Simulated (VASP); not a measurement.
# ZrZn (Pm-3m) in VASP: a series of runs

Runs on ZrZn. Level: PBEsol. Tasks: single point.

Everything below comes from runs of VASP 6.6.1. Logs are shortened: lines on timing, memory, paths and dates and some standing lists are left out, and cuts for length are marked.

### 1 The cell of the first run

The structure is cubic, space group Pm-3m (No. 221). The conventional cell has a = 3.325 Å, b = 3.325 Å, c = 3.325 Å, α = 90.00°, β = 90.00°, γ = 90.00°. Within 3.8 Å of Zr (site symmetry m-3m) lie 8 Zn at 2.88 Å and 6 Zr at 3.32 Å. Within 3.8 Å of Zn (site symmetry m-3m) lie 8 Zr at 2.88 Å and 6 Zn at 3.32 Å.

### 2 Single point, PBEsol (18.38 Å³/atom)

Contents of INCAR:

```
ALGO = Normal
EDIFF = 1E-6
ENCUT = 520
GGA = PS
ISIF = 2
ISMEAR = -1
LASPH = T
LCHARG = F
LREAL = F
LWAVE = F
NBANDS = 19
NELM = 80
PREC = Accurate
SIGMA = 0.08
```

Contents of KPOINTS:

```
k-points
0
Gamma
  10 10 10
```

Contents of POSCAR:

```
ZrZn
1.0
    3.3248427260      0.0000000000      0.0000000000
    0.0000000000      3.3248427260      0.0000000000
    0.0000000000      0.0000000000      3.3248427260
Zr Zn
1 1
Direct
    0.5000000000      0.5000000000      0.5000000000
    0.0000000000      0.0000000000      0.0000000000
```

Potentials or basis: VASP PAW PBE potentials, release 64 (Zr_sv, Zn).

Command:

```console
cat potpaw_PBE.64/Zr_sv/POTCAR potpaw_PBE.64/Zn/POTCAR > POTCAR
mpirun -np 1 vasp_std > vasp.out
```

OUTCAR:

```text
EDIFF = 1E-6
   ENCUT = 520
   GGA = PS
   ISIF = 2
   ISMEAR = -1
   LASPH = T
   LREAL = F
   NELM = 80
   PREC = Accurate

 ion  position               nearest neighbor table
   1  0.500  0.500  0.500-   2 2.88   2 2.88   2 2.88   2 2.88   2 2.88   2 2.88   2 2.88   2 2.88

   2  0.000  0.000  0.000-   1 2.88   1 2.88   1 2.88   1 2.88   1 2.88   1 2.88   1 2.88   1 2.88

  LATTYP: Found a simple cubic cell.
 ALAT       =     3.3248427260

  Lattice vectors:

 A1 = (   3.3248427260,   0.0000000000,   0.0000000000)
 A2 = (   0.0000000000,   3.3248427260,   0.0000000000)
 A3 = (   0.0000000000,   0.0000000000,   3.3248427260)

Analysis of symmetry for initial positions (statically):
=====================================================================
 Subroutine PRICEL returns:
 Original cell was already a primitive cell.

 Routine SETGRP: Setting up the symmetry group for a
 simple cubic supercell.

 Subroutine GETGRP returns: Found 48 space group operations
 (whereof 48 operations were pure point group operations)
 out of a pool of 48 trial point group operations.

The static configuration has the point symmetry O_h .

Analysis of symmetry for dynamics (positions and initial velocities):
=====================================================================
 Subroutine PRICEL returns:
 Original cell was already a primitive cell.

 Routine SETGRP: Setting up the symmetry group for a
 simple cubic supercell.

 Subroutine GETGRP returns: Found 48 space group operations
 (whereof 48 operations were pure point group operations)
 out of a pool of 48 trial point group operations.

The dynamic configuration has the point symmetry O_h .

 Subroutine INISYM returns: Found 48 space group operations
 (whereof 48 operations are pure point group operations),
 and found     1 'primitive' translations

----------------------------------------------------------------------------------------

                                     Primitive cell

  volume of cell :      36.7547

  direct lattice vectors                    reciprocal lattice vectors
     3.324842726  0.000000000  0.000000000     0.300766106  0.000000000  0.000000000
     0.000000000  3.324842726  0.000000000     0.000000000  0.300766106  0.000000000
     0.000000000  0.000000000  3.324842726     0.000000000  0.000000000  0.300766106

  length of vectors
     3.324842726  3.324842726  3.324842726     0.300766106  0.300766106  0.300766106

  position of ions in fractional coordinates (direct lattice)
[... 8 lines left out ...]
----------------------------------------------------------------------------------------

 KPOINTS: k-points

Automatic generation of k-mesh.
 Grid dimensions read from file:
 generate k-points for:   10   10   10

 Generating k-lattice:

  Cartesian coordinates                     Fractional coordinates (reciprocal lattice)
     0.030076611  0.000000000  0.000000000     0.100000000  0.000000000  0.000000000
     0.000000000  0.030076611  0.000000000     0.000000000  0.100000000  0.000000000
     0.000000000  0.000000000  0.030076611     0.000000000  0.000000000  0.100000000

  Length of vectors
     0.030076611  0.030076611  0.030076611

  Shift w.r.t. Gamma in fractional coordinates (k-lattice)
     0.000000000  0.000000000  0.000000000

 Subroutine IBZKPT returns following result:
 ===========================================

 Found     56 irreducible k-points:

 Following reciprocal coordinates:
            Coordinates               Weight
  0.000000  0.000000  0.000000      1.000000
  0.100000  0.000000  0.000000      6.000000
  0.200000  0.000000  0.000000      6.000000
  0.300000  0.000000  0.000000      6.000000
  0.400000  0.000000  0.000000      6.000000
  0.500000  0.000000  0.000000      3.000000
[... 16 lines left out ...]
  0.200000  0.100000  0.100000     24.000000
  0.300000  0.100000  0.100000     24.000000
 [... further k-points ...]
   k-points           NKPTS =     56   k-points in BZ     NKDIM =     56   number of bands    NBANDS=     19
   number of dos      NEDOS =    301   number of ions     NIONS =      2
   total plane-waves  NPLWV =  21952
   dimension x,y,z NGX =    28 NGY =   28 NGZ =   28
   dimension x,y,z NGXF=    56 NGYF=   56 NGZF=   56
   ions per type =               1   1
   NGX,Y,Z   is equivalent  to a cutoff of  14.00, 14.00, 14.00 a.u.
   NGXF,Y,Z  is equivalent  to a cutoff of  28.00, 28.00, 28.00 a.u.
 SYSTEM =  unknown system
   PREC   = accura    normal or accurate (medium, high low for compatibility)
   ISTART =      0    job   : 0-new  1-cont  2-samecut
   ICHARG =      2    charge: 1-file 2-atom 10-const
   ISPIN  =      1    spin polarized calculation?
   LNONCOLLINEAR =      F non collinear calculations
   LSORBIT =      F    spin-orbit coupling
   LASPH  =      T    aspherical Exc in radial PAW
   ENCUT  =  520.0 eV  38.22 Ry    6.18 a.u.   6.18  6.18  6.18*2*pi/ulx,y,z
   NELM   =     80;   NELMIN=  2; NELMDL= -5     # of ELM steps
   EDIFF  = 0.1E-05   stopping-criterion for ELM
   LREAL  =      F    real-space projection
   EDIFFG = 0.1E-04   stopping-criterion for IOM
   NSW    =      0    number of steps for IOM
   IBRION =     -1    ionic relax: 0-MD 1-quasi-New 2-CG
   NFREE  =      0    steps in history (QN), initial steepest desc. (CG)
   ISIF   =      2    stress and relaxation
   ISYM   =      2    0-nonsym 1-usesym 2-fastsym
   POTIM  = 0.5000    time-step for ionic-motion
   TEBEG  =    0.0;   TEEND  =   0.0 temperature during run
   PSTRESS=    0.0 pullay stress
   NELECT =      24.0000    total number of electrons
   NUPDOWN=      -1.0000    fix difference up-down
   EMIN   =  10.00;   EMAX   =-10.00  energy-range for DOS
   EFERMI =   0.00;   METHOD = LEGACY
   ISMEAR =    -1;   SIGMA  =   0.08  broadening in eV -4-tet -1-fermi 0-gaus
   EFERMI_NEDOS =   21; number of points for ismear=-14 and -15
   IALGO  =     38    algorithm
   IMIX   =      4    mixing-type and parameters
     AMIX     =   0.40;   BMIX     =  1.00
     AMIX_MAG =   1.60;   BMIX_MAG =  1.00
  volume/ion in A,a.u.               =      18.38       124.02
  Fermi-wavevector in a.u.,A,eV,Ry     =   1.420281  2.683941 27.445629  2.017197
  Thomas-Fermi vector in A             =   2.541212
   LORBIT       =      0    0 simple, 1 ext, 2 COOP (PROOUT), +10 PAW based schemes
   GGA     = PS    functional components
   LHFCALC =     F    Hartree Fock is set to
   AEXX    =    0.0000 exact exchange contribution
   IVDW    =     0    specifies the selected vdW correction
   LEPSILON=     F    determine dielectric tensor
   LRPA    =     F    only Hartree local field effects (RPA)
 non-spin polarized calculation
  energy-cutoff  :      520.00
  volume of cell :       36.75
 maximum number of plane-waves:      1021
 NGX is ok and might be reduce to    28
   NGX = 13   NGY = 13   NGZ = 13

 number of electron      23.9999997 magnetization

 Free energy of the ion-electron system (eV)
  ---------------------------------------------------
  ext. energy  EPLUGINS =         0.00000000
  ---------------------------------------------------
  free energy    TOTEN  =       -11.26187799 eV

  energy without entropy =      -11.24774495  energy(sigma->0) =      -11.25481147

 E-fermi :   6.7468     XC(G=0): -11.6391

 val. band max:        6.6377278033   @ k =   0.5000   0.2000   0.0000
 cond. band min:       6.7945914668   @ k =   0.5000   0.2000   0.1000
 fundamental gap:      0.1568636635
 Fermi energy:         6.7467514485

 k-point     1 :       0.0000    0.0000    0.0000
  band No.  band energies     occupation
      1     -42.0399      2.00000
      2     -19.9241      2.00000
      3     -19.9241      2.00000
      4     -19.9241      2.00000
      5      -1.1751      2.00000
      6      -0.5575      2.00000
[... 11 lines left out ...]
     18      12.2444      0.00000
     19      18.1139      0.00000

 k-point     2 :       0.1000    0.0000    0.0000
  band No.  band energies     occupation
      1     -42.0369      2.00000
      2     -19.9637      2.00000
      3     -19.9208      2.00000
      4     -19.9208      2.00000
      5      -1.0042      2.00000
      6      -0.5442      2.00000
[... 11 lines left out ...]
     18      12.9371      0.00000
     19      18.6035      0.00000

 k-point     3 :       0.2000    0.0000    0.0000
  band No.  band energies     occupation
      1     -42.0289      2.00000
      2     -20.0660      2.00000
      3     -19.9123      2.00000
      4     -19.9123      2.00000
      5      -0.5540      2.00000
      6      -0.5091      2.00000
[... 11 lines left out ...]
     18      14.2183      0.00000
     19      17.7590      0.00000

 k-point     4 :       0.3000    0.0000    0.0000
  band No.  band energies     occupation
      1     -42.0191      2.00000
      2     -20.1898      2.00000
      3     -19.9017      2.00000
      4     -19.9017      2.00000
      5      -0.4655      2.00000
      6      -0.3840      2.00000
[... 11 lines left out ...]
     18      15.6560      0.00000
     19      16.5907      0.00000

 k-point     5 :       0.4000    0.0000    0.0000
  band No.  band energies     occupation
      1     -42.0112      2.00000
      2     -20.2880      2.00000
      3     -19.8931      2.00000
      4     -19.8931      2.00000
      5      -0.4300      2.00000
      6      -0.3101      2.00000
[... 11 lines left out ...]
     18      17.1884      0.00000
     19      17.1884      0.00000
[... 334 lines left out ...]
      2     -20.2628      2.00000
      3     -20.2628      2.00000
      4     -19.8528      2.00000
      5      -0.5767      2.00000
      6      -0.5021      2.00000
[... 11 lines left out ...]
     18      14.5049      0.00000
     19      15.4150      0.00000

 k-point    22 :       0.1000    0.1000    0.1000
  band No.  band energies     occupation
      1     -42.0309      2.00000
      2     -19.9619      2.00000
      3     -19.9540      2.00000
      4     -19.9540      2.00000
      5      -0.6899      2.00000
      6      -0.4927      2.00000
[... 11 lines left out ...]
     18      12.9929      0.00000
     19      19.5540      0.00000

 k-point    23 :       0.2000    0.1000    0.1000
  band No.  band energies     occupation
      1     -42.0230      2.00000
      2     -20.0579      2.00000
      3     -19.9492      2.00000
      4     -19.9451      2.00000
      5      -0.4648      2.00000
      6      -0.4369      2.00000
[... 11 lines left out ...]
     18      14.0640      0.00000
     19      18.4005      0.00000

 k-point    24 :       0.3000    0.1000    0.1000
  band No.  band energies     occupation
      1     -42.0133      2.00000
      2     -20.1800      2.00000
      3     -19.9374      2.00000
      4     -19.9341      2.00000
      5      -0.4301      2.00000
      6      -0.3557      2.00000
[... 11 lines left out ...]
     18      15.2977      0.00000
     19      17.5361      0.00000

 [... further k-points ...]

------------------------ aborting loop because EDIFF is reached ----------------------------------------

  FORCE on cell =-STRESS in cart. coord.  units (eV):
  Direction    XX          YY          ZZ          XY          YZ          ZX
  --------------------------------------------------------------------------------------
  -------------------------------------------------------------------------------------
  Total       -0.6900574     -0.6900574     -0.6900574     -0.0000000     -0.0000000      0.0000000
  in kB      -30.0803202    -30.0803202    -30.0803202     -0.0000000     -0.0000000      0.0000000
  external PRESSURE =     -30.0803202 kB  Pullay stress =       0.0000000 kB

 VOLUME and BASIS-vectors are now :
 -----------------------------------------------------------------------------
  energy-cutoff  :      520.00
  volume of cell :       36.75
      direct lattice vectors                 reciprocal lattice vectors
     3.324842726  0.000000000  0.000000000     0.300766106  0.000000000  0.000000000
     0.000000000  3.324842726  0.000000000     0.000000000  0.300766106  0.000000000
     0.000000000  0.000000000  3.324842726     0.000000000  0.000000000  0.300766106

 POSITION                                       TOTAL-FORCE (eV/Angst)
 -----------------------------------------------------------------------------------
      1.66242      1.66242      1.66242         0.000000      0.000000      0.000000
      0.00000      0.00000      0.00000         0.000000      0.000000      0.000000
 -----------------------------------------------------------------------------------
    total drift:                               -0.000000      0.000000      0.000000

  FREE ENERGIE OF THE ION-ELECTRON SYSTEM (eV)
  ---------------------------------------------------
  free  energy   TOTEN  =       -11.2618779935 eV

  energy  without entropy=      -11.2477449495  energy(sigma->0) =      -11.25481147
```

It took 41 s on 1 thread of Intel Xeon 6975P-C, shared host; peak memory 0.18 GiB.

What came out:

```yaml
Free_energy: -11.2619 eV
Pressure: -3.0 GPa
Band_gap_on_the_k_mesh: zero (bands 12 and 13 overlap by 0.32 eV)
```

Levels at points of the mesh, in eV from the Fermi level:
```tsv
k point	band 10	band 11	band 12	band 13	band 14	band 15
(0.00, 0.00, 0.00)	-6.96	-0.90	-0.90	3.49	3.49	3.49
(0.50, 0.00, 0.00)	-4.25	-4.10	-0.61	0.70	0.70	3.55
(0.50, 0.50, 0.00)	-4.39	-0.42	-0.27	-0.27	2.07	2.07
(0.50, 0.50, 0.50)	-2.74	-2.74	-2.74	0.38	4.98	4.98
```

Caveat: the cell is stretched beyond the rest volume of this level; the PAW data sets were made with another functional, which shifts forces and pressure a little.

### 3 Single point, PBEsol (18.75 Å³/atom)

This run uses another cell than the first one, of 18.75 Å³/atom.

Contents of INCAR:

```
PREC     = Accurate       # precision mode
ENCUT    = 520            # plane-wave cutoff, eV
EDIFF    = 1E-6           # SCF threshold, eV
ISMEAR   = -1             # smearing method
SIGMA    = 0.08           # smearing width, eV
LREAL    = F              # projectors in reciprocal space
LASPH    = T              # aspherical terms in the spheres
NELM     = 60             # most SCF steps
ALGO     = Normal         # electronic algorithm
ISIF     = 2              # what is computed and relaxed
LWAVE    = F              # write WAVECAR
LCHARG   = F              # write CHGCAR
GGA      = PS             # functional
NBANDS   = 19             # bands
```

Contents of KPOINTS:

```
Automatic mesh
0
Gamma
  10 10 10
```

Contents of POSCAR:

```
ZrZn
1.0
    3.3470831379      0.0000000000      0.0000000000
    0.0000000000      3.3470831379      0.0000000000
    0.0000000000      0.0000000000      3.3470831379
Zr Zn
1 1
Direct
    0.5000000000      0.5000000000      0.5000000000
    0.0000000000      0.0000000000      0.0000000000
```

Potentials or basis: VASP PAW PBE potentials, release 64 (Zr_sv, Zn).

Command:

```console
cat potpaw_PBE.64/Zr_sv/POTCAR potpaw_PBE.64/Zn/POTCAR > POTCAR
mpirun -np 1 vasp_std > vasp.out
```

OUTCAR:

```text
PREC = Accurate
   ENCUT = 520
   EDIFF = 1E-6
   ISMEAR = -1
   LREAL = F
   LASPH = T
   NELM = 60
   ISIF = 2
   GGA = PS

 ion  position               nearest neighbor table
   1  0.500  0.500  0.500-   2 2.90   2 2.90   2 2.90   2 2.90   2 2.90   2 2.90   2 2.90   2 2.90

   2  0.000  0.000  0.000-   1 2.90   1 2.90   1 2.90   1 2.90   1 2.90   1 2.90   1 2.90   1 2.90

  LATTYP: Found a simple cubic cell.
 ALAT       =     3.3470831379

  Lattice vectors:

 A1 = (   3.3470831379,   0.0000000000,   0.0000000000)
 A2 = (   0.0000000000,   3.3470831379,   0.0000000000)
 A3 = (   0.0000000000,   0.0000000000,   3.3470831379)

Analysis of symmetry for initial positions (statically):
=====================================================================
 Subroutine PRICEL returns:
 Original cell was already a primitive cell.

 Routine SETGRP: Setting up the symmetry group for a
 simple cubic supercell.

 Subroutine GETGRP returns: Found 48 space group operations
[... 160 lines left out ...]
  ---------------------------------------------------
  free energy    TOTEN  =       -11.24338936 eV

  energy without entropy =      -11.22881412  energy(sigma->0) =      -11.23610174

 E-fermi :   6.5613     XC(G=0): -11.5405

 val. band max:        6.4601019529   @ k =   0.5000   0.2000   0.0000
 cond. band min:       6.5981554846   @ k =   0.5000   0.3000   0.0000
 fundamental gap:      0.1380535317
 Fermi energy:         6.5612821869

 k-point     1 :       0.0000    0.0000    0.0000
  band No.  band energies     occupation
      1     -42.2800      2.00000
      2     -20.1676      2.00000
      3     -20.1676      2.00000
      4     -20.1676      2.00000
      5      -1.2750      2.00000
      6      -0.6893      2.00000
[... 505 lines left out ...]
      6      -0.4980      2.00000
[... 11 lines left out ...]
     18      14.9596      0.00000
     19      17.2498      0.00000

 [... further k-points ...]

------------------------ aborting loop because EDIFF is reached ----------------------------------------

  FORCE on cell =-STRESS in cart. coord.  units (eV):
  Direction    XX          YY          ZZ          XY          YZ          ZX
  --------------------------------------------------------------------------------------
  -------------------------------------------------------------------------------------
  Total       -1.1732315     -1.1732315     -1.1732315      0.0000000     -0.0000000      0.0000000
  in kB      -50.1296630    -50.1296630    -50.1296630      0.0000000     -0.0000000      0.0000000
  external PRESSURE =     -50.1296630 kB  Pullay stress =       0.0000000 kB

 VOLUME and BASIS-vectors are now :
 -----------------------------------------------------------------------------
  energy-cutoff  :      520.00
  volume of cell :       37.50
      direct lattice vectors                 reciprocal lattice vectors
     3.347083138  0.000000000  0.000000000     0.298767601  0.000000000  0.000000000
     0.000000000  3.347083138  0.000000000     0.000000000  0.298767601  0.000000000
     0.000000000  0.000000000  3.347083138     0.000000000  0.000000000  0.298767601

 POSITION                                       TOTAL-FORCE (eV/Angst)
 -----------------------------------------------------------------------------------
      1.67354      1.67354      1.67354         0.000000      0.000000      0.000000
      0.00000      0.00000      0.00000         0.000000      0.000000      0.000000
 -----------------------------------------------------------------------------------
    total drift:                               -0.000000      0.000000      0.000000

  FREE ENERGIE OF THE ION-ELECTRON SYSTEM (eV)
  ---------------------------------------------------
  free  energy   TOTEN  =       -11.2433893572 eV

  energy  without entropy=      -11.2288141177  energy(sigma->0) =      -11.23610174
```

stdout:

```text
POSCAR found type information on POSCAR ZrZn
 POSCAR found :  2 types and       2 ions
 scaLAPACK will be used
 -----------------------------------------------------------------------------
|                                                                             |
|                                                                             |
|     You enforced a specific xc type in the INCAR file but a different       |
|     I HOPE YOU KNOW WHAT YOU ARE DOING!                                     |
|                                                                             |
 -----------------------------------------------------------------------------

 LDA part: xc-table for (Slater+PW92), standard interpolation
 POSCAR, INCAR and KPOINTS ok, starting setup
 FFT: planning ... GRIDC
 FFT: planning ... GRID_SOFT
 FFT: planning ... GRID
 WAVECAR not read
 entering main loop
```

Run time: 38 s. Hardware: 1 thread of Intel Xeon 6975P-C, shared host; peak memory 0.18 GiB.

What came out:

- Free energy: -11.2434 eV
- Pressure: -5.0 GPa
- Band gap on the k mesh: zero (bands 12 and 13 overlap by 0.32 eV)

Levels at points of the mesh, in eV from the Fermi level:
| k point | band 10 | band 11 | band 12 | band 13 | band 14 | band 15 |
| --- | --- | --- | --- | --- | --- | --- |
| (0.00, 0.00, 0.00) | -6.93 | -0.88 | -0.88 | 3.40 | 3.40 | 3.40 |
| (0.50, 0.00, 0.00) | -4.25 | -4.05 | -0.59 | 0.69 | 0.69 | 3.46 |
| (0.50, 0.50, 0.00) | -4.34 | -0.43 | -0.29 | -0.29 | 2.02 | 2.02 |
| (0.50, 0.50, 0.50) | -2.67 | -2.67 | -2.67 | 0.33 | 4.85 | 4.85 |

Caveat: the cell is stretched beyond the rest volume of this level; the PAW data sets were made with another functional, which shifts forces and pressure a little.

(Continued in part 2 of 2.)
